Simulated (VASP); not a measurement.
# Cu2O (Cuprite) with PBEsol: from relaxation to properties, part 6 of 7

Aim: relax Cu2O (Cuprite) with PBEsol, compute its properties on that cell and hold them against experiment. The start is a cell from a database of measured crystal structures.

VASP 6.6.1, plane waves and PAW; the level of theory is named at each step.

So far. Step 8 (Independent-particle dielectric function (PBEsol)): The mean of ε2 over directions passes 5 % of its top at 0.93 eV, against a least direct gap of 0.55 eV on this mesh, so the first direct transitions are weak, forbidden or few. Step 9 (Core-level energies (PBEsol)): Atoms of one element give levels within 0.1 eV of each other.

The database entry behind the starting cell differs from later determinations by our own check (0.1 to 0.3 % short, probably kX units), so it need not match the best structure at ambient conditions.

## 11. Bands along the symmetry lines (HSE06)

This step: HSE06; plane waves and PAW (Cu, O) (VASP 6.6.1).

HSE06 mixes in a quarter of exact exchange at short range, at far higher cost; in semiconductors this cures much of the gap error, while metals seldom gain.

Contents of INCAR:

```
SYSTEM = Cu2O
PREC = Accurate
ENCUT = 520
EDIFF = 1E-06
NELM = 100
ISMEAR = 0
SIGMA = 0.05
LREAL = .FALSE.
ALGO = Normal
LHFCALC = .TRUE.
AEXX = 0.25
GGA = PE
HFSCREEN = 0.2
LASPH = .TRUE.
NBANDS = 34
PRECFOCK = Fast
LORBIT = 11
LWAVE = .FALSE.
LCHARG = .FALSE.
KPAR = 2
```

Contents of POSCAR:

```
Cu2O
1.0
    4.2323836902      0.0000000000      0.0000000000
    0.0000000000      4.2323836902      0.0000000000
    0.0000000000      0.0000000000      4.2323836902
Cu O
4 2
Direct
    0.2500000000      0.2500000000      0.2500000000
    0.2500000000      0.7500000000      0.7500000000
    0.7500000000      0.7500000000      0.2500000000
    0.7500000000      0.2500000000      0.7500000000
    0.0000000000      0.0000000000      0.0000000000
    0.5000000000      0.5000000000      0.5000000000
```

Contents of KPOINTS:

```
Automatic mesh
0
Gamma
3 3 3
0 0 0
```

Contents of KPOINTS_OPT:

```
Line mode
6
Line-mode
Reciprocal
  0.00000000   0.00000000   0.00000000 GAMMA
  0.00000000   0.50000000   0.00000000 X

  0.00000000   0.50000000   0.00000000 X
  0.50000000   0.50000000   0.00000000 M

  0.50000000   0.50000000   0.00000000 M
  0.00000000   0.00000000   0.00000000 GAMMA

  0.00000000   0.00000000   0.00000000 GAMMA
  0.50000000   0.50000000   0.50000000 R

  0.50000000   0.50000000   0.50000000 R
  0.00000000   0.50000000   0.00000000 X

  0.50000000   0.50000000   0.00000000 M
  0.50000000   0.50000000   0.50000000 R
```

The projector-augmented-wave data sets are Cu and O (PBE family, release 64).

The run starts from files that an earlier step left in the folder.

Command:

```sh
$ mpirun -np 4 vasp_std
```

What it wrote:

```text
[banner, memory and clock lines left out]
running    4 mpi-ranks, on    1 nodes
 distrk:  each k-point on    2 cores,    2 groups
 distr:  one band on    1 cores,    2 groups

 POSCAR found type information on POSCAR CuO
 POSCAR found :  2 types and       6 ions
 LDA part: xc-table for (Slater+PW92), standard interpolation
 found WAVECAR, reading the header
 POSCAR, INCAR and KPOINTS ok, starting setup
 FFT: planning ... GRIDC
 FFT: planning ... GRID_SOFT
 FFT: planning ... GRID
 reading WAVECAR
 the WAVECAR file was read successfully
 initial charge from wavefunction
 entering main loop
       N       E                     dE             d eps       ncg     rms          rms(c)
DAV:   1    -0.321035411982E+02   -0.32104E+02   -0.37750E+00   368   0.430E+01    0.473E+00
DAV:   2    -0.315973766585E+02    0.50616E+00   -0.27671E+00   350   0.355E+01    0.698E-01
DAV:   3    -0.316645613889E+02   -0.67185E-01   -0.13015E-01   416   0.467E+00    0.706E-01
DAV:   4    -0.316582722653E+02    0.62891E-02   -0.62335E-02   370   0.521E+00    0.346E-01
DAV:   5    -0.316581620168E+02    0.11025E-03   -0.38487E-03   372   0.118E+00    0.186E-01
DAV:   6    -0.316580996837E+02    0.62333E-04   -0.18665E-03   412   0.693E-01    0.963E-02
DAV:   7    -0.316580467110E+02    0.52973E-04   -0.23288E-04   362   0.327E-01    0.559E-02
DAV:   8    -0.316580295239E+02    0.17187E-04   -0.73941E-05   412   0.106E-01    0.355E-02
DAV:   9    -0.316580269630E+02    0.25610E-05   -0.13736E-05   340   0.596E-02    0.224E-02
DAV:  10    -0.316580251215E+02    0.18415E-05   -0.12311E-06   170   0.192E-02    0.133E-02
DAV:  11    -0.316580249354E+02    0.18610E-06   -0.37380E-06   236   0.237E-02
   1 F= -.31658025E+02 E0= -.31658025E+02  d E =-.332676E-18
 Start KPOINTS_OPT (optional k-point list driver)
k-point batch [1-4\36]
       N       E                     dE             ncg
DAV:   1     0.236983340597E+04    0.86866E+03      272
DAV:   2     0.206766109472E+03   -0.21631E+04      272
DAV:   3    -0.151599220194E+03   -0.35837E+03      366
DAV:   4    -0.186578507883E+03   -0.34979E+02      394
DAV:   5    -0.187598152452E+03   -0.10196E+01      414
DAV:   6    -0.187612115164E+03   -0.13963E-01      416
DAV:   7    -0.187612488672E+03   -0.37351E-03      424
DAV:   8    -0.187612499115E+03   -0.10442E-04      280
DAV:   9    -0.187612499287E+03   -0.17282E-06      240
[...]
k-point batch [33-36\36]
       N       E                     dE             ncg
DAV:   1     0.237363679280E+04   -0.57475E+04      272
DAV:   2     0.158401451268E+03   -0.22152E+04      272
DAV:   3    -0.164079763706E+03   -0.32248E+03      352
DAV:   4    -0.195089999310E+03   -0.31010E+02      400
DAV:   5    -0.196042670399E+03   -0.95267E+00      404
DAV:   6    -0.196056248970E+03   -0.13579E-01      406
DAV:   7    -0.196056432793E+03   -0.18382E-03      342
DAV:   8    -0.196056439052E+03   -0.62592E-05      284
DAV:   9    -0.196056439280E+03   -0.22815E-06      228
```

The job ended after 15 min (4 MPI ranks of AMD EPYC 7R43, shared host; peak memory 0.98 GiB).

OUTCAR, selected parts (step 11):

```text
   k-points           NKPTS =      4   k-points in BZ     NKDIM =     27   number of bands    NBANDS=     34

   NELECT =      56.0000    total number of electrons

  exchange ACFDT corr.  =         0.00000000  see jH, gK, PRB 81, 115126

 E-fermi :   4.2819

 k-point     1 :       0.0000    0.0000    0.0000
  band No.  band energies     occupation
    ...
     24       1.6620      2.00000
     25       1.6620      2.00000
     26       3.9787      2.00000
     27       3.9787      2.00000
     28       3.9787      2.00000
     29       6.0890      0.00000
     30       6.4403      0.00000
     31       6.4403      0.00000
     32      14.2189      0.00000
     33      14.2189      0.00000
    ...

 POSITION                                       TOTAL-FORCE (eV/Angst)
 -----------------------------------------------------------------------------------
      1.05810      1.05810      1.05810        -0.000000      0.000000     -0.000000
      1.05810      3.17429      3.17429         0.000000     -0.000000      0.000000
      3.17429      3.17429      1.05810         0.000000     -0.000000      0.000000
      3.17429      1.05810      3.17429        -0.000000     -0.000000      0.000000
      0.00000      0.00000      0.00000         0.000000     -0.000000     -0.000000
      2.11619      2.11619      2.11619         0.000000      0.000000     -0.000000
 -----------------------------------------------------------------------------------
    total drift:                               -0.000029      0.000046     -0.000015

  FREE ENERGIE OF THE ION-ELECTRON SYSTEM (eV)
  ---------------------------------------------------
  free  energy   TOTEN  =       -31.6580249354 eV

  energy  without entropy=      -31.6580249354  energy(sigma->0) =      -31.65802494

[... 8 parts as in an earlier step ...]

[... 6 further parts left out ...]
```

The k-mesh is coarse for exact exchange; levels may shift by about 0.1 eV on a finer one.

This step gave:

| Property | Result |
| --- | --- |
| SCF cycles | 11 |
| free energy (TOTEN) | -31.66 eV |
| Fermi energy | 4.282 eV |
| least gap on mesh and path | 2.110 eV |
| least direct gap on mesh and path | 2.110 eV |

The electronic bands at the labelled points (eV, zero at the valence-band top; v1 is the highest filled band, c1 the lowest empty one):

```tsv
point	v4	v3	v2	v1	c1	c2	c3	c4
Γ	-2.32	0.00	0.00	0.00	2.11	2.46	2.46	10.24
0.40 of the way	-2.34	-1.14	-0.09	-0.09	2.48	3.08	3.65	9.33
X	-1.77	-1.77	-0.33	-0.33	3.91	3.91	5.66	5.66
0.40 of the way	-1.81	-1.81	-0.47	-0.47	3.90	3.90	5.51	5.51
M	-1.79	-1.79	-0.71	-0.71	3.41	3.41	5.58	5.58
0.60 of the way	-2.20	-1.29	-0.54	-0.17	2.80	3.69	4.20	7.90
Γ	-2.32	0.00	0.00	0.00	2.11	2.46	2.46	10.24
0.40 of the way	-2.12	-1.01	-1.01	-0.30	3.09	4.33	4.33	7.14
R	-0.92	-0.78	-0.78	-0.78	3.82	3.82	3.82	6.91
0.40 of the way	-1.47	-1.36	-0.73	-0.73	3.82	4.24	4.72	5.88
X	-1.77	-1.77	-0.33	-0.33	3.91	3.91	5.66	5.66
jump to M	-1.79	-1.79	-0.71	-0.71	3.41	3.41	5.58	5.58
0.40 of the way	-1.43	-1.43	-0.76	-0.75	3.08	4.80	5.06	5.06
R	-0.92	-0.78	-0.78	-0.78	3.82	3.82	3.82	6.91
```

Of the projections kept (Cu, O), the largest for each band there; the rest of the weight can lie on other orbitals:

```tsv
point	v4	v3	v2	v1	c1	c2	c3	c4
Γ	Cu 1.00	Cu 0.86	Cu 0.86	Cu 0.86	Cu 0.85	Cu 1.00	Cu 1.00	Cu 0.64
X	Cu 0.79	Cu 0.79	Cu 0.86	Cu 0.86	Cu 0.65	Cu 0.65	Cu 1.00	Cu 1.00
M	Cu 0.79	Cu 0.79	Cu 0.86	Cu 0.86	Cu 0.89	Cu 0.89	Cu 0.53	Cu 0.53
Γ	Cu 1.00	Cu 0.86	Cu 0.86	Cu 0.86	Cu 0.85	Cu 1.00	Cu 1.00	Cu 0.64
R	Cu 0.98	Cu 0.91	Cu 0.91	Cu 0.91	Cu 0.57	Cu 0.57	Cu 0.57	Cu 0.66
X	Cu 0.79	Cu 0.79	Cu 0.86	Cu 0.86	Cu 0.65	Cu 0.65	Cu 1.00	Cu 1.00
```

The gap moves by +1.56 eV against PBEsol, which ran on another mesh.

## 12. Bands along the symmetry lines (TB-mBJ)

This step: TB-mBJ; plane waves and PAW (Cu, O) (VASP 6.6.1).

Levels along the symmetry lines show where the bands peak and cross; KPOINTS_OPT computes them in the converged potential. TB-mBJ is a local potential fitted to gaps: it costs far less than a hybrid but gives no energy.

Contents of INCAR:

```
SYSTEM = Cu2O
PREC = Accurate
ENCUT = 520
EDIFF = 1E-06
NELM = 150
ISMEAR = 0
SIGMA = 0.05
LREAL = .FALSE.
ALGO = Normal
METAGGA = MBJ
LASPH = .TRUE.
NBANDS = 44
LORBIT = 11
LWAVE = .FALSE.
LCHARG = .FALSE.
KPAR = 4
```

POSCAR is that of step 11.

Contents of KPOINTS:

```
Automatic mesh
0
Gamma
6 6 6
0 0 0
```

Changes to KPOINTS_OPT since step 11:

```diff
@@ -1,3 +1,3 @@
 Line mode
-6
+16
 Line-mode
```

Command:

```sh
$ mpirun -np 4 vasp_std
```

What it wrote:

```text
[banner, memory and clock lines left out]
running    4 mpi-ranks, on    1 nodes
 distrk:  each k-point on    1 cores,    4 groups
 distr:  one band on    1 cores,    1 groups

 POSCAR found type information on POSCAR CuO
 POSCAR found :  2 types and       6 ions
 [... a notice as in an earlier step ...]

 LDA part: xc-table for (None), standard interpolation
 POSCAR, INCAR and KPOINTS ok, starting setup
 FFT: planning ... GRIDC
 FFT: planning ... GRID_SOFT
 FFT: planning ... GRID
 WAVECAR not read
 entering main loop
       N       E                     dE             d eps       ncg     rms          rms(c)
DAV:   1     0.955517360533E+03    0.95552E+03   -0.22808E+04  1808   0.194E+03
DAV:   2     0.458453017469E+03   -0.49706E+03   -0.45747E+03  1760   0.404E+02
DAV:   3     0.364130263301E+03   -0.94323E+02   -0.87054E+02  1872   0.192E+02
DAV:   4     0.358094209874E+03   -0.60361E+01   -0.59180E+01  2612   0.587E+01
DAV:   5     0.358024773040E+03   -0.69437E-01   -0.69373E-01  2500   0.690E+00    0.346E+01
DAV:   6     0.335234107536E+03   -0.22791E+02   -0.34583E+02  2236   0.367E+02    0.356E+01
DAV:   7     0.377283817375E+03    0.42050E+02   -0.10463E+02  2152   0.165E+02    0.103E+01
DAV:   8     0.373948319918E+03   -0.33355E+01   -0.10285E+01  2652   0.236E+01    0.108E+01
DAV:   9     0.376485179581E+03    0.25369E+01   -0.30237E+00  2368   0.148E+01    0.600E+00
DAV:  10     0.376865482744E+03    0.38030E+00   -0.32296E+00  2332   0.366E+01    0.255E+00
DAV:  11     0.377442827240E+03    0.57734E+00   -0.43740E-01  2632   0.104E+01    0.165E+00
DAV:  12     0.377489528436E+03    0.46701E-01   -0.80261E-02  2532   0.321E+00    0.172E+00
DAV:  13     0.377730889036E+03    0.24136E+00   -0.45839E-02  2396   0.295E+00    0.113E+00
DAV:  14     0.378070598128E+03    0.33971E+00   -0.24860E-02  2580   0.200E+00    0.100E+00
DAV:  15     0.378249335152E+03    0.17874E+00   -0.14669E-02  2476   0.184E+00    0.652E-01
DAV:  16     0.378419926007E+03    0.17059E+00   -0.66186E-03  2016   0.626E-01    0.444E-01
DAV:  17     0.378702820849E+03    0.28289E+00   -0.20668E-02  2388   0.125E+00    0.620E-02
DAV:  18     0.378801315637E+03    0.98495E-01   -0.53224E-03  2540   0.660E-01    0.527E-02
DAV:  19     0.378788596209E+03   -0.12719E-01   -0.13703E-03  2104   0.284E-01    0.550E-02
DAV:  20     0.378762905105E+03   -0.25691E-01   -0.19469E-04  2400   0.159E-01    0.950E-02
DAV:  21     0.378765140827E+03    0.22357E-02   -0.11011E-04  2248   0.116E-01    0.673E-02
DAV:  22     0.378760491587E+03   -0.46492E-02   -0.78243E-05  2256   0.941E-02    0.935E-02
DAV:  23     0.378773284918E+03    0.12793E-01   -0.76963E-05  2332   0.973E-02    0.605E-02
DAV:  24     0.378781741919E+03    0.84570E-02   -0.47960E-05  2376   0.666E-02    0.698E-02
DAV:  25     0.378785787327E+03    0.40454E-02   -0.17376E-05  2332   0.475E-02    0.550E-02
DAV:  26     0.378788915062E+03    0.31277E-02   -0.43667E-06  2060   0.174E-02    0.540E-02
DAV:  27     0.378801769632E+03    0.12855E-01   -0.68414E-05  2520   0.926E-02    0.244E-02
DAV:  28     0.378804287650E+03    0.25180E-02   -0.19496E-05  2532   0.424E-02    0.344E-02
DAV:  29     0.378809534822E+03    0.52472E-02   -0.14761E-05  2308   0.409E-02    0.192E-02
DAV:  30     0.378813295465E+03    0.37606E-02   -0.67587E-06  1952   0.230E-02    0.174E-02
[...]
DAV:  36     0.378825794648E+03    0.41930E-03   -0.24937E-07   904   0.437E-03    0.382E-04
DAV:  37     0.378825931276E+03    0.13663E-03   -0.10645E-07   904   0.282E-03    0.403E-04
DAV:  38     0.378826265189E+03    0.33391E-03   -0.77035E-08   904   0.302E-03    0.972E-04
DAV:  39     0.378826408517E+03    0.14333E-03   -0.36761E-08   900   0.155E-03    0.848E-04
DAV:  40     0.378826232918E+03   -0.17560E-03   -0.16736E-08   904   0.103E-03    0.501E-04
DAV:  41     0.378826136896E+03   -0.96022E-04   -0.97767E-09   900   0.813E-04    0.294E-04
DAV:  42     0.378826069908E+03   -0.66988E-04   -0.52319E-09   900   0.526E-04    0.234E-04
DAV:  43     0.378825993253E+03   -0.76655E-04   -0.49386E-09   900   0.821E-04    0.664E-05
DAV:  44     0.378825928481E+03   -0.64772E-04   -0.26650E-09   900   0.331E-04    0.700E-05
DAV:  45     0.378825908543E+03   -0.19939E-04   -0.50764E-10   900   0.262E-04    0.424E-05
DAV:  46     0.378825865441E+03   -0.43102E-04   -0.30680E-10   892   0.138E-04    0.466E-05
DAV:  47     0.378825864719E+03   -0.72231E-06   -0.15416E-10   892   0.163E-04
   1 F= 0.37882586E+03 E0= 0.37882586E+03  d E =-.616308E-11
 Start KPOINTS_OPT (optional k-point list driver)
k-point batch [1-20\96]
       N       E                     dE             ncg
DAV:   1     0.140848295805E+05   -0.12080E+04     1796
DAV:   2     0.438635449591E+04   -0.96985E+04     1760
DAV:   3     0.254722072295E+04   -0.18391E+04     1852
DAV:   4     0.244112858085E+04   -0.10609E+03     2268
DAV:   5     0.243945429069E+04   -0.16743E+01     2396
DAV:   6     0.243940289931E+04   -0.51391E-01     2616
DAV:   7     0.243940118022E+04   -0.17191E-02     2596
DAV:   8     0.243940111098E+04   -0.69234E-04     2084
DAV:   9     0.243940111042E+04   -0.55967E-06     1484
[...]
k-point batch [81-96\96]
       N       E                     dE             ncg
DAV:   1     0.163409758287E+05   -0.19389E+05     1428
DAV:   2     0.859654639403E+04   -0.77444E+04     1424
DAV:   3     0.713800032000E+04   -0.14585E+04     1476
DAV:   4     0.706172245675E+04   -0.76278E+02     1796
DAV:   5     0.706035833467E+04   -0.13641E+01     1916
DAV:   6     0.706031945128E+04   -0.38883E-01     2000
DAV:   7     0.706031728554E+04   -0.21657E-02     2148
DAV:   8     0.706031724902E+04   -0.36522E-04     1428
DAV:   9     0.706031724776E+04   -0.12604E-05     1172
DAV:  10     0.706031724761E+04   -0.14168E-06     1060
```

It took 2.1 min on 4 MPI ranks; peak memory 0.9 GiB; 8.4 min of CPU time.

OUTCAR, selected parts (step 12):

```text
   NELECT =      56.0000    total number of electrons

 E-fermi :   6.8657

 k-point     1 :       0.0000    0.0000    0.0000
  band No.  band energies     occupation
    ...
     24       4.9500      2.00000
     25       4.9500      2.00000
     26       6.6538      2.00000
     27       6.6538      2.00000
     28       6.6538      2.00000
     29       7.4940      0.00000
     30       8.4105      0.00000
     31       8.4105      0.00000
     32      15.4138      0.00000
     33      15.4138      0.00000
    ...

  Total     -345.0451748   -345.0451748   -345.0451748      0.0000000     -0.0000000      0.0000000
  in kB    -7291.7445290  -7291.7445290  -7291.7445290      0.0000000     -0.0000000      0.0000000
  external PRESSURE =   -7291.7445290 kB  Pullay stress =       0.0000000 kB

 POSITION                                       TOTAL-FORCE (eV/Angst)
 -----------------------------------------------------------------------------------
      1.05810      1.05810      1.05810         0.000000     -0.000000      0.000000
      1.05810      3.17429      3.17429         0.000000     -0.000000     -0.000000
      3.17429      3.17429      1.05810         0.000000      0.000000      0.000000
      3.17429      1.05810      3.17429        -0.000000     -0.000000      0.000000
      0.00000      0.00000      0.00000         0.000000     -0.000000     -0.000000
      2.11619      2.11619      2.11619         0.000000     -0.000000     -0.000000
 -----------------------------------------------------------------------------------
    total drift:                               -0.000000      0.000000      0.000000

  FREE ENERGIE OF THE ION-ELECTRON SYSTEM (eV)
  ---------------------------------------------------
  free  energy   TOTEN  =       378.8258647186 eV

  energy  without entropy=      378.8258647186  energy(sigma->0) =      378.82586472

[... 9 parts as in an earlier step ...]

[... 8 further parts left out ...]
```

This functional is a potential without an energy, so its energies, forces and stress mean nothing and are not read.

Numbers from this step:

```
SCF cycles                        : 47
bands                             : 44
irreducible k-points              : 20
Fermi energy                      : 6.866 eV
least gap on mesh and path        : 0.8402 eV
least direct gap on mesh and path : 0.8402 eV
```

The electronic bands at the labelled points (eV, zero at the valence-band top; v1 is the highest filled band, c1 the lowest empty one):

```tsv
point	v4	v3	v2	v1	c1	c2	c3	c4
Γ	-1.70	0.00	0.00	0.00	0.84	1.76	1.76	8.76
0.47 of the way	-1.76	-1.16	-0.12	-0.12	1.28	2.53	2.84	7.80
X	-1.51	-1.51	-0.32	-0.32	2.52	2.52	4.73	4.73
0.47 of the way	-1.54	-1.54	-0.46	-0.46	2.59	2.59	4.37	4.37
M	-1.52	-1.52	-0.61	-0.61	2.37	2.37	4.17	4.17
0.47 of the way	-1.70	-1.30	-0.56	-0.27	1.84	2.97	3.59	5.71
Γ	-1.70	0.00	0.00	0.00	0.84	1.76	1.76	8.76
0.47 of the way	-1.68	-0.85	-0.85	-0.39	2.00	3.46	3.46	5.44
R	-0.81	-0.57	-0.57	-0.57	2.86	2.86	2.86	5.37
0.47 of the way	-1.33	-1.23	-0.63	-0.54	2.71	3.28	3.45	5.02
X	-1.51	-1.51	-0.32	-0.32	2.52	2.52	4.73	4.73
jump to M	-1.52	-1.52	-0.61	-0.61	2.37	2.37	4.17	4.17
0.47 of the way	-1.09	-1.09	-0.71	-0.59	2.22	3.73	3.73	3.79
R	-0.81	-0.57	-0.57	-0.57	2.86	2.86	2.86	5.37
```

Of the projections kept (Cu, O), the largest for each band there; the rest of the weight can lie on other orbitals:

```tsv
point	v4	v3	v2	v1	c1	c2	c3	c4
Γ	Cu 1.00	Cu 0.87	Cu 0.87	Cu 0.87	Cu 0.88	Cu 1.00	Cu 1.00	Cu 0.66
X	Cu 0.86	Cu 0.86	Cu 0.88	Cu 0.88	Cu 0.68	Cu 0.68	Cu 1.00	Cu 1.00
M	Cu 0.87	Cu 0.87	Cu 0.89	Cu 0.89	Cu 0.90	Cu 0.90	Cu 0.56	Cu 0.56
Γ	Cu 1.00	Cu 0.87	Cu 0.87	Cu 0.87	Cu 0.88	Cu 1.00	Cu 1.00	Cu 0.66
R	Cu 0.98	Cu 0.92	Cu 0.92	Cu 0.92	Cu 0.62	Cu 0.62	Cu 0.62	Cu 0.68
X	Cu 0.86	Cu 0.86	Cu 0.88	Cu 0.88	Cu 0.68	Cu 0.68	Cu 1.00	Cu 1.00
```

The gap moves by +0.29 eV against PBEsol.

(Continued in part 7 of 7.)

[Lines on the potential files, build, host, timing and source positions are cut from VASP's logs without a mark.]

[Logs are printed without paths, hosts, clocks, repeated set-up lines and the standing remarks that a program may print on its own settings, such as how far it seeks lower states.]

[Hosts, paths, dates, database ids (printed as entryN), source tags and the programs' standing remarks are cut or masked in the printed files.]

[A measured line is paired with the nearest computed mode of its activity, which favours agreement.]

[In band tables of VASP the shares of atoms and orbitals are scaled to a sum of 1 inside the atoms' spheres.]
